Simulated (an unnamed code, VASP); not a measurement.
# SrC2 in two plane-wave programs, part 2 of 2

Wanted: the spread between two codes on one cell, functional and k mesh. The structure shown is frame 40 of the unnamed code's trajectory.

VASP 6.6.1 and the unnamed code.

So far: The starting structure; the unnamed code: dynamics, r2SCAN.

## 3. VASP: single point, r2SCAN

Level of this step: r2SCAN; plane waves and PAW (Sr_sv, C) (VASP).

The same cell, functional, mesh and smearing now go to VASP, with its own data sets.

Lines of VASP's logs that name or quote its potential files are left out.

Input file INCAR:

```
SYSTEM = SrC2
PREC = Accurate
ENCUT = 580
EDIFF = 1E-06
NELM = 120
ISMEAR = -1
SIGMA = 0.05
LREAL = .FALSE.
ALGO = Normal
METAGGA = R2SCAN
LASPH = .TRUE.
NBANDS = 96
LORBIT = 11
LWAVE = .FALSE.
LCHARG = .FALSE.
ISIF = 2
GGA_COMPAT = .FALSE.
EFERMI = MIDGAP
LMIXTAU = .TRUE.
KPAR = 4
```

Input file POSCAR:

```
SrC2
1.0
   -7.0455000000      0.0000000000      0.0000000000
   -2.2746643701     -4.4681000000      7.3391832627
   -2.2746643701      4.4681000000      7.3391832627
Sr C
8 16
Direct
    0.0108412072      0.4697965013      0.2802958187
    0.9914671712      0.9738357153      0.7810403437
    0.5012285549      0.2213926441      0.5319920040
    0.4990261010      0.7166060874      0.0290276983
    0.9920239091      0.5273160908      0.7292963509
    0.9985652248      0.0348105399      0.2060090359
    0.5041937219      0.2795258828      0.9727041912
    0.5065001388      0.7830033673      0.4624284025
    0.2300198713      0.5780585720      0.9604976400
    0.2263628810      0.1165406692      0.4560635089
    0.7393982019      0.3561550442      0.2003503398
    0.7229226639      0.8515942852      0.6943104285
    0.7696537763      0.7968353516      0.1365851334
    0.7644470861      0.3004022485      0.6433712958
    0.2652077146      0.5602955537      0.4063569669
    0.2850928109      0.0400656800      0.8997158669
    0.7614995295      0.4117798207      0.0340881844
    0.7955305917      0.9144288360      0.5341282608
    0.2816871978      0.1444149270      0.2952081053
    0.2867550407      0.6601317384      0.7953811733
    0.2258383585      0.1996157681      0.8574763800
    0.2151106499      0.7252563610      0.3401662780
    0.7305562241      0.9613386182      0.0813106421
    0.7199642084      0.4622072397      0.5971346137
```

Input file KPOINTS:

```
Automatic mesh
0
Gamma
2 2 2
0 0 0
```

Potentials, in the order of the species: Sr_sv and C (PBE family, release 64).

Command:

```sh
$ mpirun -np 4 vasp_std
```

Numbers of over 12 decimals in the logs are rounded to 6 here.

Output:

```text
[banner, memory and clock lines left out]
running    4 mpi-ranks, on    1 nodes
 distrk:  each k-point on    1 cores,    4 groups
 distr:  one band on    1 cores,    1 groups

 POSCAR found type information on POSCAR SrC
 POSCAR found :  2 types and      24 ions
|                                                                             |
|               ----> ADVICE to this user running VASP <----                  |
|                                                                             |
|     You have a (more or less) 'large supercell' and for larger cells it     |
|     might be more efficient to use real-space projection operators.         |
|     Therefore, try LREAL= Auto in the INCAR file.                           |
|     Mind: For very accurate calculation, you might also keep the            |
|     reciprocal projection scheme (i.e. LREAL=.FALSE.).                      |
|                                                                             |

|                                                                             |
|               ----> ADVICE to this user running VASP <----                  |
|                                                                             |
|     You enforced a specific xc type in the INCAR file but a different       |
|     [... a line on the potential file left out ...]
|     I HOPE YOU KNOW WHAT YOU ARE DOING!                                     |
|                                                                             |

 LDA part: xc-table for (None), standard interpolation
 POSCAR, INCAR and KPOINTS ok, starting setup
 FFT: planning ... GRIDC
 FFT: planning ... GRID_SOFT
 FFT: planning ... GRID
 WAVECAR not read
 entering main loop
       N       E                     dE             d eps       ncg     rms          rms(c)
DAV:   1     0.762015063950E+03    0.76202E+03   -0.74495E+04  1544   0.152E+03
DAV:   2    -0.242194192299E+03   -0.10042E+04   -0.95411E+03  1888   0.337E+02
DAV:   3    -0.335722506008E+03   -0.93528E+02   -0.92679E+02  1984   0.845E+01
DAV:   4    -0.341576535022E+03   -0.58540E+01   -0.58382E+01  2528   0.205E+01
DAV:   5    -0.341971243987E+03   -0.39471E+00   -0.39458E+00  2264   0.349E+00    0.380E+01
DAV:   6    -0.298496504859E+03    0.43475E+02   -0.51179E+01  1856   0.187E+01    0.307E+01
DAV:   7    -0.273380074663E+03    0.25116E+02   -0.10030E+01  2000   0.108E+01    0.112E+01
DAV:   8    -0.294523490139E+03   -0.21143E+02   -0.14615E+01  1904   0.983E+00    0.112E+01
DAV:   9    -0.288677068160E+03    0.58464E+01   -0.35202E+00  1648   0.787E+00    0.439E+00
DAV:  10    -0.282494072671E+03    0.61830E+01   -0.44246E+00  1752   0.782E+00    0.394E+00
DAV:  11    -0.282785210195E+03   -0.29114E+00   -0.60922E-01  1752   0.278E+00    0.112E+00
DAV:  12    -0.282619191917E+03    0.16602E+00   -0.22799E-01  1632   0.211E+00    0.833E-01
DAV:  13    -0.282741407197E+03   -0.12222E+00   -0.80684E-02  1696   0.109E+00    0.434E-01
DAV:  14    -0.282798393892E+03   -0.56987E-01   -0.12463E-02  1728   0.529E-01    0.177E-01
DAV:  15    -0.282823744179E+03   -0.25350E-01   -0.14978E-02  1720   0.600E-01    0.114E-01
DAV:  16    -0.282823256668E+03    0.48751E-03   -0.22816E-03  1744   0.250E-01    0.195E-01
DAV:  17    -0.282825165429E+03   -0.19088E-02   -0.63903E-04  1792   0.127E-01    0.594E-02
DAV:  18    -0.282825596571E+03   -0.43114E-03   -0.34477E-04  1664   0.899E-02    0.200E-02
DAV:  19    -0.282825628684E+03   -0.32112E-04   -0.50519E-05  1984   0.220E-02    0.290E-02
DAV:  20    -0.282825613762E+03    0.14921E-04   -0.14813E-05  1688   0.166E-02    0.265E-02
DAV:  21    -0.282825623380E+03   -0.96180E-05   -0.11909E-05  1600   0.130E-02    0.735E-03
DAV:  22    -0.282825627983E+03   -0.46026E-05   -0.36050E-06  1360   0.924E-03    0.551E-03
DAV:  23    -0.282825628325E+03   -0.34190E-06   -0.44543E-07   968   0.289E-03
   1 F= -.28282563E+03 E0= -.28282563E+03  d E =-.278598E-10
```

OUTCAR, selected parts (step 3):

```text
ion  position               nearest neighbor table
   1  0.011  0.470  0.280-   9 2.68  11 2.75  15 2.79  13 2.81  10 2.92  19 2.99  24 3.01  14 3.06
                            22 3.28  17 3.42   4 4.09   3 4.12   3 4.22   5 4.23   4 4.25   6 4.26
   2  0.991  0.974  0.781-  14 2.76  10 2.77  23 2.80  12 2.83  16 2.84  13 2.95  20 2.99  18 3.17
                             9 3.25  21 3.29   6 4.09   3 4.11   4 4.16   4 4.21   5 4.21   3 4.22
   3  0.501  0.221  0.532-  14 2.68  10 2.70  11 2.82  15 2.85  18 2.97  21 2.99  16 3.02  12 3.03
                            24 3.27  19 3.30   2 4.11   1 4.12   7 4.20   2 4.22   1 4.22   8 4.23
   4  0.499  0.717  0.029-  16 2.69  13 2.71  12 2.80   9 2.83  17 2.85  22 2.99  11 3.03  15 3.10
                            20 3.13  23 3.29   1 4.09   7 4.15   2 4.16   8 4.19   2 4.21   1 4.25
   5  0.992  0.527  0.729-  17 2.62  21 2.78  24 2.79  20 2.94  12 2.94  15 2.94  18 3.11  22 3.18
                             9 3.21  14 3.32   7 4.09   8 4.16   2 4.21   7 4.22   1 4.23   8 4.29
   6  0.999  0.035  0.206-  22 2.62  18 2.69  23 2.76  19 2.85  21 2.91  16 2.93  11 2.95  17 3.12
                            13 3.32  10 3.47   7 4.06   2 4.09   8 4.14   7 4.18   8 4.25   1 4.26
   7  0.504  0.280  0.973-  17 2.68  23 2.69  19 2.72  21 2.80   9 2.83  14 2.98  24 3.07  20 3.10
                            16 3.30  11 3.31   6 4.06   5 4.09   4 4.15   6 4.18   3 4.20   5 4.22
   8  0.507  0.783  0.462-  24 2.68  20 2.77  22 2.81  18 2.92  13 2.98  19 2.99  10 3.10  23 3.12
                            15 3.19  12 3.20   6 4.14   5 4.16   4 4.19   3 4.23   6 4.25   5 4.29
   9  0.230  0.578  0.960-  20 1.28   1 2.68   7 2.83   4 2.83   5 3.21   2 3.25
  10  0.226  0.117  0.456-  19 1.29   3 2.70   2 2.77   1 2.92   8 3.10   6 3.47
  11  0.739  0.356  0.200-  17 1.29   1 2.75   3 2.82   6 2.95   4 3.03   7 3.31
  12  0.723  0.852  0.694-  18 1.26   4 2.80   2 2.83   5 2.94   3 3.03   8 3.20
  13  0.770  0.797  0.137-  23 1.27   4 2.71   1 2.81   2 2.95   8 2.98   6 3.32
  14  0.764  0.300  0.643-  24 1.26   3 2.68   2 2.76   7 2.98   1 3.06   5 3.32
  15  0.265  0.560  0.406-  22 1.27   1 2.79   3 2.85   5 2.94   4 3.10   8 3.19
  16  0.285  0.040  0.900-  21 1.26   4 2.69   2 2.84   6 2.93   3 3.02   7 3.30
  17  0.761  0.412  0.034-  11 1.29   5 2.62   7 2.68   4 2.85   6 3.12   1 3.42
  18  0.796  0.914  0.534-  12 1.26   6 2.69   8 2.92   3 2.97   5 3.11   2 3.17
  19  0.282  0.144  0.295-  10 1.29   7 2.72   6 2.85   8 2.99   1 2.99   3 3.30
  20  0.287  0.660  0.795-   9 1.28   8 2.77   5 2.94   2 2.99   7 3.10   4 3.13
  21  0.226  0.200  0.857-  16 1.26   5 2.78   7 2.80   6 2.91   3 2.99   2 3.29
  22  0.215  0.725  0.340-  15 1.27   6 2.62   8 2.81   4 2.99   5 3.18   1 3.28
  23  0.731  0.961  0.081-  13 1.27   7 2.69   6 2.76   2 2.80   8 3.12   4 3.29
  24  0.720  0.462  0.597-  14 1.26   8 2.68   5 2.79   1 3.01   7 3.07   3 3.27

  LATTYP: Found a base centered monoclinic cell.
 ALAT       =    15.3672000000
 B/A-ratio  =     0.5815112708
 C/A-ratio  =     0.4584764954
 COS(beta)  =    -0.2960414871

 Subroutine GETGRP returns: Found  1 space group operations
 (whereof  1 operations were pure point group operations)

The static configuration has the point symmetry C_1 .

 Found      8 irreducible k-points:

   k-points           NKPTS =      8   k-points in BZ     NKDIM =      8   number of bands    NBANDS=     96

   dimension x,y,z NGX =    56 NGY =   70 NGZ =   70
   dimension x,y,z NGXF=   112 NGYF=  140 NGZF=  140

   ENCUT  =  580.0 eV  42.63 Ry    6.53 a.u.  13.84 17.45 17.45*2*pi/ulx,y,z

   NELECT =     144.0000    total number of electrons

 k-points in reciprocal lattice and weights: Automatic mesh
   0.00000000  0.00000000  0.00000000       0.125
   0.50000000  0.00000000  0.00000000       0.125
   0.00000000  0.50000000 -0.00000000       0.125
   0.00000000 -0.00000000  0.50000000       0.125
   0.50000000  0.50000000 -0.00000000       0.125
   0.50000000 -0.00000000  0.50000000       0.125
   0.00000000  0.50000000  0.50000000       0.125
   0.50000000  0.50000000  0.50000000       0.125

 average (electrostatic) potential at core
       1 -43.0813       2 -43.1791       3 -43.1104       4 -42.9932       5 -43.1606
       6 -42.8720       7 -42.9365       8 -43.1780       9 -53.6036      10 -53.6299
      11 -53.7678      12 -53.5089      13 -53.7804      14 -53.6128      15 -53.6560
      16 -53.5564      17 -53.6861      18 -53.5161      19 -53.6287      20 -53.6654
      21 -53.5548      22 -53.6126      23 -53.7625      24 -53.6144

 E-fermi :   1.3098

 k-point     1 :       0.0000    0.0000    0.0000
  band No.  band energies     occupation
    ...
     68      -0.2730      2.00000
     69      -0.2246      2.00000
     70      -0.1107      2.00000
     71      -0.0734      2.00000
     72      -0.0390      2.00000
     73       2.5651      0.00000
     74       3.7606      0.00000
     75       4.3926      0.00000
     76       4.5607      0.00000
     77       4.5816      0.00000
    ...

 k-point     2 :       0.5000    0.0000    0.0000
  band No.  band energies     occupation
    ...
     68      -0.2682      2.00000
     69      -0.2337      2.00000
     70      -0.1335      2.00000
     71      -0.0859      2.00000
     72       0.0181      2.00000
     73       3.2442      0.00000
     74       3.3324      0.00000
     75       3.8342      0.00000
     76       3.8829      0.00000
     77       4.5453      0.00000
    ...

 k-point     3 :       0.0000    0.5000   -0.0000
  band No.  band energies     occupation
    ...
     68      -0.2045      2.00000
     69      -0.1739      2.00000
     70      -0.0881      2.00000
     71      -0.0513      2.00000
     72      -0.0463      2.00000
     73       3.8555      0.00000
     74       3.8936      0.00000
     75       4.1537      0.00000
     76       4.3354      0.00000
     77       4.5184      0.00000
    ...

  Total        1.7530550     -4.4740419     -4.4401565     -0.0887622     -2.9531832     -0.8421434
  in kB        6.0784618    -15.5130858    -15.3955932     -0.3077700    -10.2397308     -2.9200090
  external PRESSURE =      -8.2767391 kB  Pullay stress =       0.0000000 kB

  energy-cutoff  :      580.00
  volume of cell :      462.07
      direct lattice vectors                 reciprocal lattice vectors
    -7.045500000  0.000000000  0.000000000    -0.141934568  0.000000000 -0.043990386
    -2.274664370 -4.468100000  7.339183263     0.000000000 -0.111904389  0.068127472
    -2.274664370  4.468100000  7.339183263     0.000000000  0.111904389  0.068127472

 POSITION                                       TOTAL-FORCE (eV/Angst)
 -----------------------------------------------------------------------------------
     -1.78259     -0.84671      5.50507         0.289041      0.260760      0.155113
    -10.97714     -0.86143     12.87936        -0.252743     -0.207347     -0.386183
     -5.24510      1.38779      5.52923         0.020439     -0.019571      0.011158
     -5.21196     -3.07217      5.47234         0.063467     -0.063301     -0.143938
     -9.84768      0.90247      9.22251        -0.386983     -0.490519     -0.146305
     -7.58318      0.76493      1.76742        -0.235214     -0.288980      0.431598
     -6.40070      3.09719      9.19035         0.371236     -0.282499     -0.166025
     -6.40149     -1.43236      9.14045         0.136414     -0.167979      0.334467
     -5.12030      1.70878     11.29175        -0.260542     -1.888845     -0.707705
     -2.89732      1.51702      4.20245        -0.008688     -1.776527     -2.217322
     -6.47529     -0.69615      4.08429         0.430956     -1.778193     -1.441560
     -8.60977     -0.70276     11.34568        -0.167879     -0.270110     -0.117337
     -7.54581     -2.95006      6.85054        -0.238392     -0.775781      0.883651
     -7.53268      1.53242      6.92653        -0.269106     -0.305682      0.499985
     -4.06733     -0.68781      7.09444        -0.060910     -0.781098      0.387808
     -4.14631      3.84100      6.89723         0.131354     -0.334460      0.156080
     -6.37935     -1.68756      3.27231        -0.345807      2.246304      1.599375
     -8.89989     -1.69922     10.63123         0.411551      0.517424      0.163706
     -2.98462      0.67376      3.22647         0.119171      1.906772      2.095503
     -5.33114      0.60431     10.68228         0.480834      1.544441      0.752364
     -3.99567      2.93939      7.75819         0.105376      0.023823     -0.139677
     -3.93904     -1.72062      7.81933        -0.214181      1.249903     -0.913030
     -7.51881     -3.93205      7.65219        -0.018576      1.212778     -0.632367
     -7.48215      0.60287      7.77470        -0.100817      0.468690     -0.459355
 -----------------------------------------------------------------------------------
    total drift:                               -0.000006      0.000316     -0.000096

  FREE ENERGIE OF THE ION-ELECTRON SYSTEM (eV)
  ---------------------------------------------------
  free  energy   TOTEN  =      -282.8256283246 eV

  energy  without entropy=     -282.8256283246  energy(sigma->0) =     -282.82562832

 total charge
# of ion       s       p       d       tot
------------------------------------------
    1        2.006   5.882   0.166   8.054
    2        2.005   5.880   0.160   8.045
    3        2.005   5.881   0.162   8.048
    4        2.007   5.885   0.169   8.060
    5        2.006   5.880   0.163   8.049
    6        2.009   5.887   0.179   8.075
    7        2.008   5.887   0.177   8.071
    8        2.005   5.879   0.157   8.041
    9        0.939   1.564   0.000   2.503
   10        0.938   1.538   0.000   2.476
   11        0.939   1.541   0.000   2.480
   12        0.941   1.580   0.000   2.521
   13        0.942   1.570   0.000   2.511
   14        0.944   1.584   0.000   2.528
   15        0.938   1.568   0.000   2.506
   16        0.945   1.584   0.000   2.529
   17        0.942   1.564   0.000   2.506
   18        0.943   1.575   0.000   2.518
   19        0.936   1.538   0.000   2.474
   20        0.938   1.544   0.000   2.482
   21        0.942   1.589   0.000   2.531
   22        0.945   1.568   0.000   2.513
   23        0.943   1.578   0.000   2.521
   24        0.944   1.582   0.000   2.526
--------------------------------------------------
tot         31.110  72.129   1.333 104.571

[... 3 further parts left out ...]
```

The run ends at a pressure of -0.83 GPa, with forces up to 2.8 eV/Å.

## 4. Differences

Known differences besides the potentials themselves: VASP keeps PBE cores, the unnamed code makes them for the functional; the cutoff is 500 eV in the unnamed code and 580 eV in VASP. Total energies have different zeros and are not compared.

Forces on 10 of the 24 atoms, those with the largest forces and the largest differences (eV/Å; atoms numbered as in POSCAR):

```csv
atom,"unnamed code x, y, z","VASP x, y, z"
C9,"-0.290, -2.011, -0.776","-0.261, -1.889, -0.708"
C10,"-0.025, -1.869, -2.317","-0.009, -1.777, -2.217"
C11,"0.437, -1.891, -1.531","0.431, -1.778, -1.442"
C12,"-0.211, -0.397, -0.207","-0.168, -0.270, -0.117"
C16,"0.154, -0.449, 0.267","0.131, -0.334, 0.156"
C17,"-0.351, 2.350, 1.684","-0.346, 2.246, 1.599"
C19,"0.130, 1.996, 2.199","0.119, 1.907, 2.096"
C20,"0.507, 1.672, 0.822","0.481, 1.544, 0.752"
C21,"0.082, 0.144, -0.249","0.105, 0.024, -0.140"
C22,"-0.232, 1.369, -0.996","-0.214, 1.250, -0.913"
```

The forces differ by 71 meV/Å r.m.s., which is 8.9 % of the r.m.s. force of 0.802 eV/Å (both taken over all components).

## 5. Outcome

* r.m.s. force difference (single point, r2SCAN): 8.9 % of the r.m.s. force

The r.m.s. force difference is 8.9 % of the r.m.s. force (single point, r2SCAN), beyond the 3 % picked in this series as the mark of a large difference. What causes the difference of the single point, r2SCAN pair stays open here. How closely two codes agree says nothing of how well the functional describes the real material.

[Lines on the potential files, build, host, timing and source positions are cut from VASP's logs without a mark.]

[Logs are printed without paths, hosts, clocks, repeated set-up lines and the standing remarks that a program may print on its own settings, such as how far it seeks lower states.]

[Hosts, paths, dates, database ids (printed as entryN), source tags and the programs' standing remarks are cut or masked in the printed files.]

[VASP runs that did not converge can be left out without a line of their own.]
